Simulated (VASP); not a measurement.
# ZnSe (F-43m) in VASP: notebook

Runs on ZnSe. Level: LDA. Tasks: single point.

All numbers are computed with VASP 6.6.1; they aren't measurements. Logs are shortened: lines on timing, memory, paths and dates and some standing lists are left out, and cuts for length are marked.

**The experiment to reproduce.**

“Alloy Disordering Effects on the Thermal Conductivity and Energy Gap Temperature Dependence of Cd1−xZnxSe Ternary Crystals Grown by the Bridgman Method”, 2023, pmc:10253836 reports, for a bulk crystal of ZnSe at 300 K: band gap 2.695 ± 0.003 eV (an exciton energy, a little under the gap).

The runs below are set against these values where they give the same quantity.

## (1) The cell of the first run

The structure is cubic, space group F-43m (No. 216). Conventional cell: a = 5.568 Å, b = 5.568 Å, c = 5.568 Å, α = 90.00°, β = 90.00°, γ = 90.00°. Within 3.2 Å of Zn (site symmetry -43m) lie 4 Se at 2.41 Å. Se (site symmetry -43m) has 4 Zn at 2.41 Å within 3.2 Å.

## (2) Single point, LDA

INCAR

```
PREC     = Accurate       # precision mode
ENCUT    = 500            # plane-wave cutoff, eV
EDIFF    = 1E-6           # SCF threshold, eV
ISMEAR   = 0              # smearing method
SIGMA    = 0.02           # smearing width, eV
LREAL    = F              # projectors in reciprocal space
LASPH    = T              # aspherical terms in the spheres
NELM     = 120            # most SCF steps
ALGO     = Normal         # electronic algorithm
ISIF     = 2              # what is computed and relaxed
LWAVE    = F              # write WAVECAR
LCHARG   = F              # write CHGCAR
GGA      = CA             # functional
NBANDS   = 16             # bands
GGA_COMPAT= F
```

KPOINTS

```
Automatic mesh
0
Gamma
  8 8 8
```

POSCAR

```
ZnSe
1.0
    0.0000000000      2.7837680091      2.7837680091
    2.7837680091      0.0000000000      2.7837680091
    2.7837680091      2.7837680091      0.0000000000
Zn Se
1 1
Direct
    0.0000000000      0.0000000000      0.0000000000
    0.2500000000      0.2500000000      0.2500000000
```

Potentials or basis: VASP PAW LDA potentials, release 64 (Zn, Se).

Launch:

```bash
$ cat potpaw_LDA.64/Zn/POTCAR potpaw_LDA.64/Se/POTCAR > POTCAR
$ mpirun -np 1 vasp_std > vasp.out
```

OUTCAR:

```text
PREC = Accurate
   ENCUT = 500
   EDIFF = 1E-6
   ISMEAR = 0
   LREAL = F
   LASPH = T
   NELM = 120
   ISIF = 2
   GGA = CA

 ion  position               nearest neighbor table
   1  0.000  0.000  0.000-   2 2.41   2 2.41   2 2.41   2 2.41
   2  0.250  0.250  0.250-   1 2.41   1 2.41   1 2.41   1 2.41

  LATTYP: Found a face centered cubic cell.
 ALAT       =     5.5675360182

  Lattice vectors:

 A1 = (   0.0000000000,   2.7837680091,   2.7837680091)
 A2 = (   2.7837680091,   0.0000000000,   2.7837680091)
 A3 = (   2.7837680091,   2.7837680091,   0.0000000000)

Analysis of symmetry for initial positions (statically):
=====================================================================
 Subroutine PRICEL returns:
 Original cell was already a primitive cell.

 Routine SETGRP: Setting up the symmetry group for a
 face centered cubic supercell.

 Subroutine GETGRP returns: Found 24 space group operations
 (whereof 24 operations were pure point group operations)
 out of a pool of 48 trial point group operations.

The static configuration has the point symmetry T_d .

Analysis of symmetry for dynamics (positions and initial velocities):
=====================================================================
 Subroutine PRICEL returns:
 Original cell was already a primitive cell.

 Routine SETGRP: Setting up the symmetry group for a
 face centered cubic supercell.

 Subroutine GETGRP returns: Found 24 space group operations
 (whereof 24 operations were pure point group operations)
 out of a pool of 48 trial point group operations.

The dynamic configuration has the point symmetry T_d .

 Subroutine INISYM returns: Found 24 space group operations
 (whereof 24 operations are pure point group operations),
 and found     1 'primitive' translations

----------------------------------------------------------------------------------------

                                     Primitive cell

  volume of cell :      43.1449

  direct lattice vectors                    reciprocal lattice vectors
     0.000000000  2.783768009  2.783768009    -0.179612668  0.179612668  0.179612668
     2.783768009  0.000000000  2.783768009     0.179612668 -0.179612668  0.179612668
     2.783768009  2.783768009  0.000000000     0.179612668  0.179612668 -0.179612668

  length of vectors
     3.936842473  3.936842473  3.936842473     0.311098267  0.311098267  0.311098267

  position of ions in fractional coordinates (direct lattice)
     0.000000000  0.000000000  0.000000000
     0.250000000  0.250000000  0.250000000

  ion indices of the primitive-cell ions
   primitive index   ion index
                 1           1
                 2           2

----------------------------------------------------------------------------------------

 KPOINTS: Automatic mesh

Automatic generation of k-mesh.
 Grid dimensions read from file:
 generate k-points for:    8    8    8

 Generating k-lattice:

  Cartesian coordinates                     Fractional coordinates (reciprocal lattice)
    -0.022451584  0.022451584  0.022451584     0.125000000  0.000000000  0.000000000
     0.022451584 -0.022451584  0.022451584     0.000000000  0.125000000  0.000000000
     0.022451584  0.022451584 -0.022451584     0.000000000  0.000000000  0.125000000

  Length of vectors
     0.038887283  0.038887283  0.038887283

  Shift w.r.t. Gamma in fractional coordinates (k-lattice)
     0.000000000  0.000000000  0.000000000

 Subroutine IBZKPT returns following result:
 ===========================================

 Found     29 irreducible k-points:

 Following reciprocal coordinates:
            Coordinates               Weight
  0.000000  0.000000  0.000000      1.000000
  0.125000  0.000000  0.000000      8.000000
  0.250000  0.000000  0.000000      8.000000
  0.375000  0.000000  0.000000      8.000000
  0.500000  0.000000  0.000000      4.000000
  0.125000  0.125000  0.000000      6.000000
[... 16 lines left out ...]
  0.500000  0.250000  0.125000     48.000000
 -0.375000  0.250000  0.125000     24.000000
 [... further k-points ...]
   k-points           NKPTS =     29   k-points in BZ     NKDIM =     29   number of bands    NBANDS=     16
   number of dos      NEDOS =    301   number of ions     NIONS =      2
   total plane-waves  NPLWV =  27000
   dimension x,y,z NGX =    30 NGY =   30 NGZ =   30
   dimension x,y,z NGXF=    60 NGYF=   60 NGZF=   60
   ions per type =               1   1
   NGX,Y,Z   is equivalent  to a cutoff of  12.67, 12.67, 12.67 a.u.
   NGXF,Y,Z  is equivalent  to a cutoff of  25.34, 25.34, 25.34 a.u.
 SYSTEM =  unknown system
   PREC   = accura    normal or accurate (medium, high low for compatibility)
   ISTART =      0    job   : 0-new  1-cont  2-samecut
   ICHARG =      2    charge: 1-file 2-atom 10-const
   ISPIN  =      1    spin polarized calculation?
   LNONCOLLINEAR =      F non collinear calculations
   LSORBIT =      F    spin-orbit coupling
   LASPH  =      T    aspherical Exc in radial PAW
   ENCUT  =  500.0 eV  36.75 Ry    6.06 a.u.   7.18  7.18  7.18*2*pi/ulx,y,z
   NELM   =    120;   NELMIN=  2; NELMDL= -5     # of ELM steps
   EDIFF  = 0.1E-05   stopping-criterion for ELM
   LREAL  =      F    real-space projection
   EDIFFG = 0.1E-04   stopping-criterion for IOM
   NSW    =      0    number of steps for IOM
   IBRION =     -1    ionic relax: 0-MD 1-quasi-New 2-CG
   NFREE  =      0    steps in history (QN), initial steepest desc. (CG)
   ISIF   =      2    stress and relaxation
   ISYM   =      2    0-nonsym 1-usesym 2-fastsym
   POTIM  = 0.5000    time-step for ionic-motion
   TEBEG  =    0.0;   TEEND  =   0.0 temperature during run
   PSTRESS=    0.0 pullay stress
   NELECT =      18.0000    total number of electrons
   NUPDOWN=      -1.0000    fix difference up-down
   EMIN   =  10.00;   EMAX   =-10.00  energy-range for DOS
   EFERMI =   0.00;   METHOD = LEGACY
   ISMEAR =     0;   SIGMA  =   0.02  broadening in eV -4-tet -1-fermi 0-gaus
   EFERMI_NEDOS =   21; number of points for ismear=-14 and -15
   IALGO  =     38    algorithm
   IMIX   =      4    mixing-type and parameters
     AMIX     =   0.40;   BMIX     =  1.00
     AMIX_MAG =   1.60;   BMIX_MAG =  1.00
  volume/ion in A,a.u.               =      21.57       145.58
  Fermi-wavevector in a.u.,A,eV,Ry     =   1.223271  2.311647 20.359643  1.496392
  Thomas-Fermi vector in A             =   2.358388
   LORBIT       =      0    0 simple, 1 ext, 2 COOP (PROOUT), +10 PAW based schemes
   GGA     = CA    functional components
   LHFCALC =     F    Hartree Fock is set to
   AEXX    =    0.0000 exact exchange contribution
   IVDW    =     0    specifies the selected vdW correction
   LEPSILON=     F    determine dielectric tensor
   LRPA    =     F    only Hartree local field effects (RPA)
 non-spin polarized calculation
 Gauss-broadening in eV      SIGMA  =   0.02
  energy-cutoff  :      500.00
  volume of cell :       43.14
 maximum number of plane-waves:      1108
 NGX is ok and might be reduce to    30
   NGX = 15   NGY = 15   NGZ = 15

 number of electron      17.9999987 magnetization

 Free energy of the ion-electron system (eV)
  ---------------------------------------------------
  ext. energy  EPLUGINS =         0.00000000
  ---------------------------------------------------
  free energy    TOTEN  =        -7.37166841 eV

  energy without entropy =       -7.37166841  energy(sigma->0) =       -7.37166841

 E-fermi :   2.1082     XC(G=0):  -9.9380

 val. band max:        1.9919651021   @ k =   0.0000   0.0000   0.0000
 cond. band min:       3.2816928996   @ k =   0.0000   0.0000   0.0000
 fundamental gap:      1.2897277975
 Fermi energy:         2.1081830941

 k-point     1 :       0.0000    0.0000    0.0000
  band No.  band energies     occupation
      1     -11.6548      2.00000
      2      -4.8938      2.00000
      3      -4.8938      2.00000
      4      -4.8938      2.00000
      5      -4.4852      2.00000
      6      -4.4852      2.00000
[... 8 lines left out ...]
     15      13.5827      0.00000
     16      13.5827      0.00000

 k-point     2 :       0.1250    0.0000    0.0000
  band No.  band energies     occupation
      1     -11.5428      2.00000
      2      -4.8900      2.00000
      3      -4.8763      2.00000
      4      -4.8763      2.00000
      5      -4.4870      2.00000
      6      -4.4870      2.00000
[... 8 lines left out ...]
     15      12.6936      0.00000
     16      12.7383      0.00000

 k-point     3 :       0.2500    0.0000    0.0000
  band No.  band energies     occupation
      1     -11.2502      2.00000
      2      -4.8395      2.00000
      3      -4.8378      2.00000
      4      -4.8378      2.00000
      5      -4.4855      2.00000
      6      -4.4855      2.00000
[... 8 lines left out ...]
     15      12.4422      0.00000
     16      12.5631      0.00000

 k-point     4 :       0.3750    0.0000    0.0000
  band No.  band energies     occupation
      1     -10.9178      2.00000
      2      -4.8075      2.00000
      3      -4.8075      2.00000
      4      -4.6348      2.00000
      5      -4.4734      2.00000
      6      -4.4734      2.00000
[... 8 lines left out ...]
     15      13.6259      0.00000
     16      13.6259      0.00000

 k-point     5 :       0.5000    0.0000    0.0000
  band No.  band energies     occupation
      1     -10.7651      2.00000
      2      -4.7979      2.00000
      3      -4.7979      2.00000
      4      -4.4645      2.00000
      5      -4.4645      2.00000
      6      -4.3056      2.00000
[... 8 lines left out ...]
     15      15.2676      0.00000
     16      15.2676      0.00000

 k-point     6 :       0.1250    0.1250    0.0000
  band No.  band energies     occupation
      1     -11.5054      2.00000
      2      -4.9072      2.00000
      3      -4.8610      2.00000
      4      -4.8610      2.00000
      5      -4.4986      2.00000
      6      -4.4772      2.00000
[... 8 lines left out ...]
     15      13.2394      0.00000
     16      13.8095      0.00000
[... 267 lines left out ...]
 k-point    21 :       0.5000    0.5000    0.0000
  band No.  band energies     occupation
      1     -10.4619      2.00000
      2      -4.8892      2.00000
      3      -4.6123      2.00000
      4      -4.6123      2.00000
      5      -4.4305      2.00000
      6      -4.2840      2.00000
[... 8 lines left out ...]
     15      16.1465      0.00000
     16      16.6184      0.00000

 k-point    22 :       0.3750    0.2500    0.1250
  band No.  band energies     occupation
      1     -11.0202      2.00000
      2      -4.8607      2.00000
      3      -4.7826      2.00000
      4      -4.7561      2.00000
      5      -4.5030      2.00000
      6      -4.4573      2.00000
[... 8 lines left out ...]
     15      14.3641      0.00000
     16      15.5428      0.00000

 k-point    23 :       0.5000    0.2500    0.1250
  band No.  band energies     occupation
      1     -10.7416      2.00000
      2      -4.7948      2.00000
      3      -4.7566      2.00000
      4      -4.6228      2.00000
      5      -4.4727      2.00000
      6      -4.4160      2.00000
[... 8 lines left out ...]
     15      14.6822      0.00000
     16      15.7687      0.00000

 k-point    24 :      -0.3750    0.2500    0.1250
  band No.  band energies     occupation
      1     -10.6168      2.00000
      2      -4.7848      2.00000
      3      -4.7396      2.00000
      4      -4.5262      2.00000
      5      -4.4781      2.00000
      6      -4.2461      2.00000
[... 8 lines left out ...]
     15      14.7904      0.00000
     16      15.6712      0.00000

 [... further k-points ...]

------------------------ aborting loop because EDIFF is reached ----------------------------------------

  FORCE on cell =-STRESS in cart. coord.  units (eV):
  Direction    XX          YY          ZZ          XY          YZ          ZX
  --------------------------------------------------------------------------------------
  -------------------------------------------------------------------------------------
  Total        0.0978422      0.0978422      0.0978422      0.0000000     -0.0000000     -0.0000000
  in kB        3.6333543      3.6333543      3.6333543      0.0000000     -0.0000000     -0.0000000
  external PRESSURE =       3.6333543 kB  Pullay stress =       0.0000000 kB

 VOLUME and BASIS-vectors are now :
 -----------------------------------------------------------------------------
  energy-cutoff  :      500.00
  volume of cell :       43.14
      direct lattice vectors                 reciprocal lattice vectors
     0.000000000  2.783768009  2.783768009    -0.179612668  0.179612668  0.179612668
     2.783768009  0.000000000  2.783768009     0.179612668 -0.179612668  0.179612668
     2.783768009  2.783768009  0.000000000     0.179612668  0.179612668 -0.179612668

 POSITION                                       TOTAL-FORCE (eV/Angst)
 -----------------------------------------------------------------------------------
      0.00000      0.00000      0.00000        -0.000000     -0.000000     -0.000000
      1.39188      1.39188      1.39188         0.000000      0.000000      0.000000
 -----------------------------------------------------------------------------------
    total drift:                               -0.000000     -0.000000      0.000000

  FREE ENERGIE OF THE ION-ELECTRON SYSTEM (eV)
  ---------------------------------------------------
  free  energy   TOTEN  =        -7.3716684135 eV

  energy  without entropy=       -7.3716684135  energy(sigma->0) =       -7.37166841
```

Wall time 29 s (1 thread of AMD EPYC (Zen 3), shared host); peak memory 0.13 GiB.

Results:

```
Free energy            : -7.3717 eV
Pressure               : 0.4 GPa
Band gap on the k mesh : 1.29 eV
```

## (3) Single point, LDA

INCAR

```
SYSTEM = ZnSe
PREC     = Accurate       ! precision mode
ENCUT    = 500            ! plane-wave cutoff, eV
EDIFF    = 1E-6           ! SCF threshold, eV
ISMEAR   = 0              ! smearing method
SIGMA    = 0.02           ! smearing width, eV
LREAL    = .FALSE.        ! projectors in reciprocal space
LASPH    = .TRUE.         ! aspherical terms in the spheres
NELM     = 120            ! most SCF steps
ALGO     = Normal         ! electronic algorithm
ISIF     = 2              ! what is computed and relaxed
LWAVE    = .FALSE.        ! write WAVECAR
LCHARG   = .TRUE.         ! write CHGCAR
GGA      = CA             ! functional
LELF     = .TRUE.         ! ELF
LVHAR    = .TRUE.       
NBANDS   = 16             ! bands
GGA_COMPAT= .FALSE.
```

KPOINTS

```
Automatic mesh
0
G
  8 8 8
  0 0 0
```

POSCAR

```
ZnSe
1.0
    0.0000000000      2.7837680089      2.7837680089
    2.7837680089      0.0000000000      2.7837680089
    2.7837680089      2.7837680089      0.0000000000
Zn Se
1 1
Direct
    0.0000000000      0.0000000000      0.0000000000
    0.2500000000      0.2500000000      0.2500000000
```

Potentials or basis: VASP PAW LDA potentials, release 64 (Zn, Se).

Launch:

```bash
$ cat potpaw_LDA.64/Zn/POTCAR potpaw_LDA.64/Se/POTCAR > POTCAR
$ mpirun -np 1 vasp_std > vasp.out
```

Wall time 24 s (1 thread of Intel Xeon 8481C, shared host); peak memory 0.16 GiB.

Results (log left out):

```yaml
Free_energy: -7.3717 eV
Pressure: 0.4 GPa
Band_gap_on_the_k_mesh: 1.29 eV
```

Levels at points of the mesh, in eV from the valence-band top:
| k point | band 5 | band 6 | band 7 | band 8 | band 9 | band 10 | band 11 | band 12 | band 13 | band 14 |
| --- | --- | --- | --- | --- | --- | --- | --- | --- | --- | --- |
| (0.00, 0.00, 0.00) | -6.48 | -6.48 | 0.00 | 0.00 | 0.00 | 1.29 | 5.68 | 5.68 | 5.68 | 9.86 |
| (0.50, 0.00, 0.00) | -6.46 | -6.30 | -5.64 | -0.96 | -0.96 | 2.47 | 6.27 | 6.27 | 8.49 | 11.01 |
| (0.50, 0.50, 0.00) | -6.42 | -6.28 | -5.07 | -2.40 | -2.40 | 2.69 | 3.31 | 10.93 | 11.46 | 11.46 |

## (4) Single point, LDA

INCAR

```
PREC     = Accurate       # precision mode
ENCUT    = 500            # plane-wave cutoff, eV
EDIFF    = 1E-6           # SCF threshold, eV
ISMEAR   = 0              # smearing method
SIGMA    = 0.02           # smearing width, eV
LREAL    = F              # projectors in reciprocal space
LASPH    = T              # aspherical terms in the spheres
NELM     = 120            # most SCF steps
ALGO     = Normal         # electronic algorithm
ISIF     = 2              # what is computed and relaxed
LWAVE    = F              # write WAVECAR
LCHARG   = F              # write CHGCAR
GGA      = CA             # functional
NBANDS   = 16             # bands
GGA_COMPAT= F
```

KPOINTS

```
Automatic mesh
0
Gamma
  8 8 8
```

POSCAR is that of step 3.

Launch:

```bash
$ cat potpaw_LDA.64/Zn/POTCAR potpaw_LDA.64/Se/POTCAR > POTCAR
$ mpirun -np 1 vasp_std > vasp.out
```

It took 18 s on 1 thread of Intel Xeon 8481C, shared host; peak memory 0.15 GiB.

The run converged. Its results:

```
Free energy            : -7.3717 eV
Pressure               : 0.4 GPa
Band gap on the k mesh : 1.29 eV
```

Levels at points of the mesh, in eV from the valence-band top:
| k point | band 5 | band 6 | band 7 | band 8 | band 9 | band 10 | band 11 | band 12 | band 13 | band 14 |
| --- | --- | --- | --- | --- | --- | --- | --- | --- | --- | --- |
| (0.00, 0.00, 0.00) | -6.48 | -6.48 | 0.00 | 0.00 | 0.00 | 1.29 | 5.68 | 5.68 | 5.68 | 9.86 |
| (0.50, 0.00, 0.00) | -6.46 | -6.30 | -5.64 | -0.96 | -0.96 | 2.47 | 6.27 | 6.27 | 8.49 | 11.01 |
| (0.50, 0.50, 0.00) | -6.42 | -6.28 | -5.07 | -2.40 | -2.40 | 2.69 | 3.31 | 10.93 | 11.46 | 11.46 |

## (5) Against experiment

Step 2. Against the measured gap of ZnSe, 2.695 eV (an exciton energy, a little under the gap; 300 K; “Alloy Disordering Effects on the Thermal Conductivity and Energy Gap Temperature Dependence of Cd1−xZnxSe Ternary Crystals Grown by the Bridgman Method”, 2023, pmc:10253836), the calculated 1.29 eV is off by -1.41 eV. So large a miss can be the level of theory's own, or it may mean another phase, state or a wrong row. Spin-orbit coupling on Se is left out. The value is that of LDA, without temperature or zero-point motion. Semilocal functionals fall short of measured gaps as a rule.

Step 3. Measured gap of ZnSe: 2.695 eV (an exciton energy, a little under the gap; 300 K; “Alloy Disordering Effects on the Thermal Conductivity and Energy Gap Temperature Dependence of Cd1−xZnxSe Ternary Crystals Grown by the Bridgman Method”, 2023, pmc:10253836). This calculation gives 1.29 eV (-1.41 eV). So large a miss can be the level of theory's own, or it may mean another phase, state or a wrong row. Spin-orbit coupling on Se is left out. The value is that of LDA, without temperature or zero-point motion. Semilocal functionals fall short of measured gaps as a rule.

Step 4. A measured gap of ZnSe is 2.695 eV (an exciton energy, a little under the gap; 300 K; “Alloy Disordering Effects on the Thermal Conductivity and Energy Gap Temperature Dependence of Cd1−xZnxSe Ternary Crystals Grown by the Bridgman Method”, 2023, pmc:10253836); the calculated 1.29 eV misses it by -1.41 eV. So large a miss can be the level of theory's own, or it may mean another phase, state or a wrong row. Spin-orbit coupling on Se is left out. The value is that of LDA, without temperature or zero-point motion. Semilocal functionals fall short of measured gaps as a rule.
